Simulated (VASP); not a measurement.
## MgF2 (Sellaite): what moves the LDA gap besides the functional

How far does the LDA gap of MgF2 (Sellaite) depend on mesh and cell? The starting structure is a measured crystal structure from the Crystallography Open Database. Cell and atoms stay as given unless a step says otherwise.

Method: Kohn-Sham DFT with plane waves and PAW; LDA, in VASP 6.6.1.

## Step 1: Starting point

The structure is tetragonal, space group P4_2/mnm (No. 136). Conventional cell: a = 4.621 Å, b = 4.621 Å, c = 3.016 Å, α = 90.00°, β = 90.00°, γ = 90.00°. Mg has 6 F at 1.98 Å nearest. Nearest to F lie 3 Mg at 1.98 Å. Farther neighbours and most contacts between anions are not listed.

## Step 2: Reference bands

INCAR reads:

```
SYSTEM = MgF2
PREC = Accurate
ENCUT = 460
EDIFF = 1E-06
NELM = 100
ISMEAR = 0
SIGMA = 0.03
LREAL = .FALSE.
ALGO = Normal
GGA = CA
NBANDS = 32
LORBIT = 11
LWAVE = .FALSE.
LCHARG = .FALSE.
KPAR = 8
LASPH = .TRUE.
```

POSCAR reads:

```
MgF2
1.0
    4.6213000000      0.0000000000      0.0000000000
    0.0000000000      4.6213000000      0.0000000000
    0.0000000000      0.0000000000      3.0159000000
Mg F
2 4
Direct
    0.5000000000      0.5000000000      0.5000000000
    0.0000000000      0.0000000000      0.0000000000
    0.8028000000      0.1972000000      0.5000000000
    0.6972000000      0.6972000000      0.0000000000
    0.1972000000      0.8028000000      0.5000000000
    0.3028000000      0.3028000000      0.0000000000
```

KPOINTS reads:

```
Automatic mesh
0
Gamma
6 6 8
0 0 0
```

KPOINTS_OPT reads:

```
Line mode
8
Line-mode
Reciprocal
  0.00000000   0.00000000   0.00000000 GAMMA
  0.00000000   0.50000000   0.00000000 X

  0.00000000   0.50000000   0.00000000 X
  0.50000000   0.50000000   0.00000000 M

  0.50000000   0.50000000   0.00000000 M
  0.00000000   0.00000000   0.00000000 GAMMA

  0.00000000   0.00000000   0.00000000 GAMMA
  0.00000000   0.00000000   0.50000000 Z

  0.00000000   0.00000000   0.50000000 Z
  0.00000000   0.50000000   0.50000000 R

  0.00000000   0.50000000   0.50000000 R
  0.50000000   0.50000000   0.50000000 A

  0.50000000   0.50000000   0.50000000 A
  0.00000000   0.00000000   0.50000000 Z

  0.00000000   0.50000000   0.00000000 X
  0.00000000   0.50000000   0.50000000 R

  0.50000000   0.50000000   0.00000000 M
  0.50000000   0.50000000   0.50000000 A
```

The projector-augmented-wave data sets are Mg and F (LDA family, release 64).

On the command line:

```console
> mpirun -np 8 vasp_std
```

What it wrote:

```text
[banner, memory and clock lines left out]
running    8 mpi-ranks, on    1 nodes
 distrk:  each k-point on    1 cores,    8 groups
 distr:  one band on    1 cores,    1 groups

 POSCAR found type information on POSCAR MgF
 POSCAR found :  2 types and       6 ions
|                                                                             |
|           W    W    AA    RRRRR   N    N  II  N    N   GGGG   !!!           |
|           W    W   A  A   R    R  NN   N  II  NN   N  G    G  !!!           |
|           W    W  A    A  R    R  N N  N  II  N N  N  G       !!!           |
|           W WW W  AAAAAA  RRRRR   N  N N  II  N  N N  G  GGG   !            |
|           WW  WW  A    A  R   R   N   NN  II  N   NN  G    G                |
|           W    W  A    A  R    R  N    N  II  N    N   GGGG   !!!           |
|                                                                             |
|     For optimal performance we recommend to set                             |
|       NCORE = 2 up to number-of-cores-per-socket                            |
|     NCORE specifies how many cores store one orbital (NPAR=cpu/NCORE).      |
|     This setting can greatly improve the performance of VASP for DFT.       |
|     The default, NCORE=1 might be grossly inefficient on modern             |
|     multi-core architectures or massively parallel machines. Do your        |
|     Unfortunately you need to use the default for GW and RPA                |
|     calculations (for HF NCORE is supported but not extensively tested      |
|     yet).                                                                   |
|                                                                             |

 LDA part: xc-table for (Slater(with rela. corr.)+CA(PZ))
 , standard interpolation
 POSCAR, INCAR and KPOINTS ok, starting setup
 FFT: planning ... GRIDC
 FFT: planning ... GRID_SOFT
 FFT: planning ... GRID
 WAVECAR not read
 entering main loop
       N       E                     dE             d eps       ncg     rms          rms(c)
DAV:   1     0.128391518504E+03    0.12839E+03   -0.16081E+04  3432   0.851E+02
DAV:   2    -0.321251205656E+02   -0.16052E+03   -0.15596E+03  3848   0.230E+02
DAV:   3    -0.375520360654E+02   -0.54269E+01   -0.54080E+01  3904   0.374E+01
DAV:   4    -0.375747538348E+02   -0.22718E-01   -0.22717E-01  3432   0.277E+00
DAV:   5    -0.375748529788E+02   -0.99144E-04   -0.99144E-04  3912   0.167E-01    0.939E+00
DAV:   6    -0.351427093451E+02    0.24321E+01   -0.55142E+00  3456   0.149E+01    0.286E+00
DAV:   7    -0.350903012333E+02    0.52408E-01   -0.60027E-02  3488   0.136E+00    0.179E+00
DAV:   8    -0.350611423788E+02    0.29159E-01   -0.35144E-02  3616   0.147E+00    0.218E-01
DAV:   9    -0.350608591952E+02    0.28318E-03   -0.41923E-04  3688   0.131E-01    0.113E-01
DAV:  10    -0.350608748982E+02   -0.15703E-04   -0.11574E-04  3672   0.653E-02    0.160E-02
DAV:  11    -0.350608717465E+02    0.31518E-05   -0.97990E-06  3696   0.211E-02    0.364E-03
DAV:  12    -0.350608717361E+02    0.10395E-07   -0.14610E-07  2152   0.336E-03
   1 F= -.35060872E+02 E0= -.35060872E+02  d E =-.176690E-31
 Start KPOINTS_OPT (optional k-point list driver)
k-point batch [1-50\72]
       N       E                     dE             ncg
DAV:   1    -0.429941516527E+04   -0.40359E+05     3360
DAV:   2    -0.121287762124E+05   -0.78294E+04     3920
DAV:   3    -0.124058260942E+05   -0.27705E+03     3896
DAV:   4    -0.124070297293E+05   -0.12036E+01     3496
DAV:   5    -0.124070350110E+05   -0.52817E-02     3856
DAV:   6    -0.124070350394E+05   -0.28455E-04     3480
DAV:   7    -0.124070350396E+05   -0.20378E-06     3080
k-point batch [51-72\72]
       N       E                     dE             ncg
DAV:   1     0.243678566318E+05   -0.23515E+05     1520
DAV:   2     0.210171832483E+05   -0.33507E+04     1696
DAV:   3     0.209033218572E+05   -0.11386E+03     1720
DAV:   4     0.209028222411E+05   -0.49962E+00     1488
DAV:   5     0.209028200278E+05   -0.22133E-02     1672
DAV:   6     0.209028200158E+05   -0.12015E-04     1512
DAV:   7     0.209028200157E+05   -0.10504E-06     1304
```

Elapsed: 11 s, on 8 MPI ranks of AMD EPYC 9R45, shared host; peak memory 1.8 GiB.

Lines that name or quote the potential files are left out of all logs, and their timing lines are given in words.

OUTCAR, selected parts (step 2):

```text
ion  position               nearest neighbor table
   1  0.500  0.500  0.500-   3 1.98   5 1.98   4 1.98   6 1.98   4 1.98   6 1.98   2 3.60   2 3.60
                             2 3.60   2 3.60   2 3.60   2 3.60   2 3.60   2 3.60
   2  0.000  0.000  0.000-   4 1.98   6 1.98   5 1.98   3 1.98   3 1.98   5 1.98   1 3.60   1 3.60
                             1 3.60   1 3.60   1 3.60   1 3.60   1 3.60   1 3.60
   3  0.803  0.197  0.500-   1 1.98   2 1.98   2 1.98
   4  0.697  0.697  0.000-   2 1.98   1 1.98   1 1.98
   5  0.197  0.803  0.500-   1 1.98   2 1.98   2 1.98
   6  0.303  0.303  0.000-   2 1.98   1 1.98   1 1.98

  LATTYP: Found a simple tetragonal cell.
 ALAT       =     4.6213000000
 C/A-ratio  =     0.6526085733

 Subroutine GETGRP returns: Found 16 space group operations
 (whereof  8 operations were pure point group operations)

The static configuration has the point symmetry D_2h.
 The point group associated with its full space group is D_4h.

 Found     50 irreducible k-points:

   k-points           NKPTS =     50   k-points in BZ     NKDIM =     50   number of bands    NBANDS=     32

   dimension x,y,z NGX =    32 NGY =   32 NGZ =   24
   dimension x,y,z NGXF=    64 NGYF=   64 NGZF=   48

   ENCUT  =  460.0 eV  33.81 Ry    5.81 a.u.   8.08  8.08  5.27*2*pi/ulx,y,z

   NELECT =      32.0000    total number of electrons

 k-points in reciprocal lattice and weights: Automatic mesh
   0.00000000  0.00000000  0.00000000       0.003
   0.16666667  0.00000000  0.00000000       0.014
   0.33333333  0.00000000  0.00000000       0.014
   0.50000000  0.00000000  0.00000000       0.007
   0.16666667  0.16666667  0.00000000       0.014
   0.33333333  0.16666667  0.00000000       0.028
   0.50000000  0.16666667  0.00000000       0.014
   0.33333333  0.33333333  0.00000000       0.014
   0.50000000  0.33333333  0.00000000       0.014
[...]
0.50000000  0.33333333  0.50000000       0.014
   0.50000000  0.50000000  0.50000000       0.003

 average (electrostatic) potential at core
       1 -37.9996       2 -37.9996       3 -77.3668       4 -77.3668       5 -77.3668
       6 -77.3668

 E-fermi :  -1.2753

 k-point     1 :       0.0000    0.0000    0.0000
  band No.  band energies     occupation
    ...
     12      -2.7657      2.00000
     13      -2.2501      2.00000
     14      -1.8561      2.00000
     15      -1.8561      2.00000
     16      -1.5141      2.00000
     17       5.3532      0.00000
     18      10.4356      0.00000
     19      10.4356      0.00000
     20      11.9367      0.00000
     21      12.5853      0.00000
    ...

 k-point     2 :       0.1667    0.0000    0.0000
  band No.  band energies     occupation
    ...
     12      -2.7322      2.00000
     13      -2.2852      2.00000
     14      -2.1129      2.00000
     15      -1.8771      2.00000
     16      -1.5863      2.00000
     17       5.7055      0.00000
     18       9.9599      0.00000
     19      10.6124      0.00000
     20      12.0385      0.00000
     21      12.8743      0.00000
    ...

 k-point     3 :       0.3333    0.0000    0.0000
  band No.  band energies     occupation
    ...
     12      -2.7139      2.00000
     13      -2.6386      2.00000
     14      -2.3806      2.00000
     15      -1.9216      2.00000
     16      -1.7669      2.00000
     17       6.6037      0.00000
     18       8.9513      0.00000
     19      11.0952      0.00000
     20      12.0521      0.00000
     21      13.3726      0.00000
    ...

  Total       -2.8812929     -2.8812929     -2.2501433      0.0000000      0.0000000      0.0000000
  in kB      -71.6725294    -71.6725294    -55.9726023      0.0000000      0.0000000      0.0000000
  external PRESSURE =     -66.4392203 kB  Pullay stress =       0.0000000 kB

  energy-cutoff  :      460.00
  volume of cell :       64.41
      direct lattice vectors                 reciprocal lattice vectors
     4.621300000  0.000000000  0.000000000     0.216389328  0.000000000  0.000000000
     0.000000000  4.621300000  0.000000000     0.000000000  0.216389328  0.000000000
     0.000000000  0.000000000  3.015900000     0.000000000  0.000000000  0.331575981

 POSITION                                       TOTAL-FORCE (eV/Angst)
 -----------------------------------------------------------------------------------
      2.31065      2.31065      1.50795         0.000000      0.000000      0.000000
      0.00000      0.00000      0.00000         0.000000      0.000000      0.000000
      3.70998      0.91132      1.50795         0.013714     -0.013714      0.000000
      3.22197      3.22197      0.00000        -0.013714     -0.013714      0.000000
      0.91132      3.70998      1.50795        -0.013714      0.013714      0.000000
      1.39933      1.39933      0.00000         0.013714      0.013714     -0.000000
 -----------------------------------------------------------------------------------
    total drift:                                0.000000      0.000000      0.000000

  FREE ENERGIE OF THE ION-ELECTRON SYSTEM (eV)
  ---------------------------------------------------
  free  energy   TOTEN  =       -35.0608717361 eV

  energy  without entropy=      -35.0608717361  energy(sigma->0) =      -35.06087174

 total charge
# of ion       s       p       d       tot
------------------------------------------
    1        0.133   0.173   0.081   0.387
    2        0.133   0.173   0.081   0.387
    3        1.732   4.410   0.000   6.141
    4        1.732   4.410   0.000   6.141
    5        1.732   4.410   0.000   6.141
    6        1.732   4.410   0.000   6.141
--------------------------------------------------
tot          7.193  17.984   0.162  25.340

[... 3 further parts left out ...]
```

At this level the cell is under a tension of 6.6 GPa, so at these settings it is away from equilibrium.

The reference gap is 6.867 eV.

## Step 3: Bands with cell and atoms relaxed by LDA

Against step 2 the input has another starting structure. The cell comes from a relaxation at this level, not shown (61.52 Å³).

INCAR is that of step 2.

POSCAR reads:

```
MgF2
1.0
    4.5268961330      0.0000000000      0.0000000000
    0.0000000000      4.5268961330      0.0000000000
    0.0000000000      0.0000000000      3.0018967228
Mg F
2 4
Direct
    0.5000000000      0.5000000000      0.5000000000
    0.0000000000      0.0000000000      0.0000000000
    0.8026328865      0.1973671135      0.5000000000
    0.6973671135      0.6973671135      0.0000000000
    0.1973671135      0.8026328865      0.5000000000
    0.3026328865      0.3026328865      0.0000000000
```

KPOINTS is that of step 2.

KPOINTS_OPT is that of step 2.

On the command line:

```console
> mpirun -np 8 vasp_std
```

What it wrote:

```text
[banner, memory and clock lines left out]
running    8 mpi-ranks, on    1 nodes
[...]
[... a notice as in an earlier step ...]

 LDA part: xc-table for (Slater(with rela. corr.)+CA(PZ))
 , standard interpolation
 POSCAR, INCAR and KPOINTS ok, starting setup
[...]
entering main loop
       N       E                     dE             d eps       ncg     rms          rms(c)
DAV:   1     0.125706620263E+03    0.12571E+03   -0.16299E+04  3440   0.860E+02
DAV:   2    -0.325245129968E+02   -0.15823E+03   -0.15412E+03  3888   0.231E+02
DAV:   3    -0.376082381163E+02   -0.50837E+01   -0.50674E+01  3856   0.366E+01
DAV:   4    -0.376293951111E+02   -0.21157E-01   -0.21157E-01  3504   0.267E+00
[...]
DAV:  10    -0.351030445457E+02   -0.19388E-04   -0.10406E-04  3648   0.622E-02    0.151E-02
DAV:  11    -0.351030418191E+02    0.27266E-05   -0.91960E-06  3744   0.205E-02    0.339E-03
DAV:  12    -0.351030418167E+02    0.24311E-08   -0.14234E-07  2144   0.332E-03
   1 F= -.35103042E+02 E0= -.35103042E+02  d E =-.522964E-11
 Start KPOINTS_OPT (optional k-point list driver)
k-point batch [1-50\72]
       N       E                     dE             ncg
DAV:   1    -0.390228578887E+04   -0.40398E+05     3368
DAV:   2    -0.117749436996E+05   -0.78727E+04     3928
DAV:   3    -0.120543808260E+05   -0.27944E+03     3832
DAV:   4    -0.120555527970E+05   -0.11720E+01     3528
DAV:   5    -0.120555577760E+05   -0.49790E-02     3840
DAV:   6    -0.120555578020E+05   -0.26081E-04     3424
DAV:   7    -0.120555578022E+05   -0.20444E-06     2976
k-point batch [51-72\72]
       N       E                     dE             ncg
DAV:   1     0.241560490762E+05   -0.23826E+05     1528
DAV:   2     0.209243116669E+05   -0.32317E+04     1680
DAV:   3     0.208211133107E+05   -0.10320E+03     1672
DAV:   4     0.208207034129E+05   -0.40990E+00     1528
DAV:   5     0.208207016357E+05   -0.17772E-02     1696
DAV:   6     0.208207016262E+05   -0.94437E-05     1440
DAV:   7     0.208207016261E+05   -0.10826E-06     1320
```

Elapsed: 11 s, on 8 MPI ranks; peak memory 1.7 GiB.

From OUTCAR (step 3):

```text
  Total       -0.7083647     -0.7083647     -0.6868496     -0.0000000      0.0000000      0.0000000
  in kB      -18.4489083    -18.4489083    -17.8885614     -0.0000000      0.0000000      0.0000000
  external PRESSURE =     -18.2621260 kB  Pullay stress =       0.0000000 kB

 POSITION                                       TOTAL-FORCE (eV/Angst)
 -----------------------------------------------------------------------------------
      2.26345      2.26345      1.50095        -0.000000     -0.000000     -0.000000
      0.00000      0.00000      0.00000        -0.000000     -0.000000     -0.000000
      3.63344      0.89346      1.50095        -0.002417      0.002417      0.000000
      3.15691      3.15691      0.00000         0.002417      0.002417      0.000000
      0.89346      3.63344      1.50095         0.002417     -0.002417     -0.000000
      1.36999      1.36999      0.00000        -0.002417     -0.002417     -0.000000
 -----------------------------------------------------------------------------------
    total drift:                                0.000000     -0.000000     -0.000000

  FREE ENERGIE OF THE ION-ELECTRON SYSTEM (eV)
  ---------------------------------------------------
  free  energy   TOTEN  =       -35.1030418167 eV

  energy  without entropy=      -35.1030418167  energy(sigma->0) =      -35.10304182

[... 1 part as in an earlier step ...]

[... 2 further parts left out ...]
[key lines of the parts left out:]
E-fermi :  -1.0905
```

With cell and atoms relaxed by LDA the gap is 7.172 eV, +0.305 eV from the reference.

## Step 4: Bands with a 6×6×10 mesh

Against step 2 the input has a 6×6×10 mesh.

INCAR is that of step 3.

POSCAR reads:

```
MgF2
1.0
    4.6213000000      0.0000000000      0.0000000000
    0.0000000000      4.6213000000      0.0000000000
    0.0000000000      0.0000000000      3.0159000000
Mg F
2 4
Direct
    0.5000000000      0.5000000000      0.5000000000
    0.0000000000      0.0000000000      0.0000000000
    0.8028000000      0.1972000000      0.5000000000
    0.6972000000      0.6972000000      0.0000000000
    0.1972000000      0.8028000000      0.5000000000
    0.3028000000      0.3028000000      0.0000000000
```

KPOINTS reads:

```
Automatic mesh
0
Gamma
6 6 10
0 0 0
```

KPOINTS_OPT is that of step 3.

On the command line:

```console
> mpirun -np 8 vasp_std
```

What it wrote:

```text
[... set-up lines as in an earlier step ...]
 entering main loop
       N       E                     dE             d eps       ncg     rms          rms(c)
DAV:   1     0.125573849629E+03    0.12557E+03   -0.16217E+04  4144   0.855E+02
DAV:   2    -0.323090386150E+02   -0.15788E+03   -0.15357E+03  4536   0.229E+02
DAV:   3    -0.375524012431E+02   -0.52434E+01   -0.52250E+01  4640   0.369E+01
DAV:   4    -0.375749016767E+02   -0.22500E-01   -0.22500E-01  4160   0.273E+00
[...]
DAV:  10    -0.350609897597E+02   -0.15751E-04   -0.11577E-04  4456   0.653E-02    0.161E-02
DAV:  11    -0.350609865859E+02    0.31738E-05   -0.98611E-06  4384   0.212E-02    0.364E-03
DAV:  12    -0.350609865752E+02    0.10669E-07   -0.14662E-07  2632   0.337E-03
   1 F= -.35060987E+02 E0= -.35060987E+02  d E =-.893983E-16
 Start KPOINTS_OPT (optional k-point list driver)
k-point batch [1-60\72]
       N       E                     dE             ncg
DAV:   1    -0.533750314826E+04   -0.52083E+05     4064
DAV:   2    -0.145809858745E+05   -0.92435E+04     4624
DAV:   3    -0.149022056039E+05   -0.32122E+03     4664
DAV:   4    -0.149035824253E+05   -0.13768E+01     4216
DAV:   5    -0.149035885210E+05   -0.60957E-02     4640
DAV:   6    -0.149035885540E+05   -0.32965E-04     4032
DAV:   7    -0.149035885543E+05   -0.26205E-06     3680
k-point batch [61-72\72]
       N       E                     dE             ncg
DAV:   1     0.417206215605E+05   -0.13807E+05      840
DAV:   2     0.399732193423E+05   -0.17474E+04      928
DAV:   3     0.399168844882E+05   -0.56335E+02      920
DAV:   4     0.399166494822E+05   -0.23501E+00      816
DAV:   5     0.399166484248E+05   -0.10574E-02      904
DAV:   6     0.399166484190E+05   -0.57747E-05      800
DAV:   7     0.399166484190E+05   -0.56338E-07      712
```

It took 11 s on 8 MPI ranks; peak memory 1.9 GiB.

OUTCAR, selected parts (step 4):

```text
  Total       -2.8793871     -2.8793871     -2.2509706      0.0000000      0.0000000      0.0000000
  in kB      -71.6251219    -71.6251219    -55.9931820      0.0000000      0.0000000      0.0000000
  external PRESSURE =     -66.4144753 kB  Pullay stress =       0.0000000 kB

 POSITION                                       TOTAL-FORCE (eV/Angst)
 -----------------------------------------------------------------------------------
      2.31065      2.31065      1.50795        -0.000000      0.000000      0.000000
      0.00000      0.00000      0.00000        -0.000000      0.000000      0.000000
      3.70998      0.91132      1.50795         0.013699     -0.013699      0.000000
      3.22197      3.22197      0.00000        -0.013699     -0.013699      0.000000
      0.91132      3.70998      1.50795        -0.013699      0.013699      0.000000
      1.39933      1.39933      0.00000         0.013699      0.013699     -0.000000
 -----------------------------------------------------------------------------------
    total drift:                                0.000000      0.000000      0.000000

  FREE ENERGIE OF THE ION-ELECTRON SYSTEM (eV)
  ---------------------------------------------------
  free  energy   TOTEN  =       -35.0609865752 eV

  energy  without entropy=      -35.0609865752  energy(sigma->0) =      -35.06098658

[... 1 part as in an earlier step ...]

[... 2 further parts left out ...]
[key lines of the parts left out:]
E-fermi :  -1.3583
```

With a 6×6×10 mesh the gap is 6.867 eV, +0.000 eV from the reference.

## Step 5: The runs compared

| run | gap (eV) | change (eV) | core minutes |
| --- | --- | --- | --- |
| reference | 6.867 | - | 1.47 |
| cell and atoms relaxed by LDA | 7.172 | 0.305 | 1.41 |
| a 6×6×10 mesh | 6.867 | 0.0 | 1.52 |

Core minutes are wall time times ranks of the run shown, on a shared host.

## Step 6: Summary of results

- reference gap: 6.867 eV
- gap with cell and atoms relaxed by LDA: 7.172 eV
- gap with a 6×6×10 mesh: 6.867 eV

**Reading.** Among the runs that read a gap along the path, the one with cell and atoms relaxed by LDA moves it most, by +0.305 eV. On finer settings it changes by +0.000 eV with a 6×6×10 mesh, not denser along every axis. The functional's own error isn't tested here. Further runs on this material are not shown.

[Lines on the potential files, build, host, timing and source positions are cut from VASP's logs without a mark.]

[Logs are printed without paths, hosts, clocks, repeated set-up lines and the standing remarks that a program may print on its own settings, such as how far it seeks lower states.]

[Hosts, paths, dates, database ids (printed as entryN), source tags and the programs' standing remarks are cut or masked in the printed files.]
